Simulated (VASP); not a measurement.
BIr, 2 atoms in the cell. Symmetry: P-6m2, No. 187, hexagonal system. Conventional cell: a = 3.042 Å, b = 3.042 Å, c = 2.703 Å, α = 90.00°, β = 90.00°, γ = 120.00°. B (site symmetry -6m2) has 6 Ir at 2.22 Å as nearest neighbours. Ir (site symmetry -6m2) has 6 B at 2.22 Å as nearest neighbours. The cell comes from a database or a generator and needn't be the stable form of this composition.

```yaml
Program: VASP 6.6.1
Task: single point
Functional: PBE
Potentials_or_basis: VASP PAW PBE potentials, release 64 (B, Ir)
Cutoff: 520 eV
k_mesh: 6 × 6 × 6
Occupations: gaussian, width 0.1 eV
Spin: no spin polarisation
Dipole_correction: no
Further_INCAR_settings: ALGO = Normal; EDIFF = 1e-07; NBANDS = 13
```

Potentials or basis: VASP PAW PBE potentials, release 64 (B, Ir).

The run is started by

```sh
$ cat potpaw_PBE.64/B/POTCAR potpaw_PBE.64/Ir/POTCAR > POTCAR
$ mpirun -np 1 vasp_std > vasp.out
```

Hardware: 1 thread of Intel(R) Xeon(R) Platinum 8488C (Sapphire Rapids), with other jobs on the host.

Problem. How long does it take, and how much memory?

Solution. Wall time 5.8 s on 1 thread of Intel(R) Xeon(R) Platinum 8488C (Sapphire Rapids), on a shared host, peak memory 0.13 GiB. Counts: scf iterations 12, k points 28.
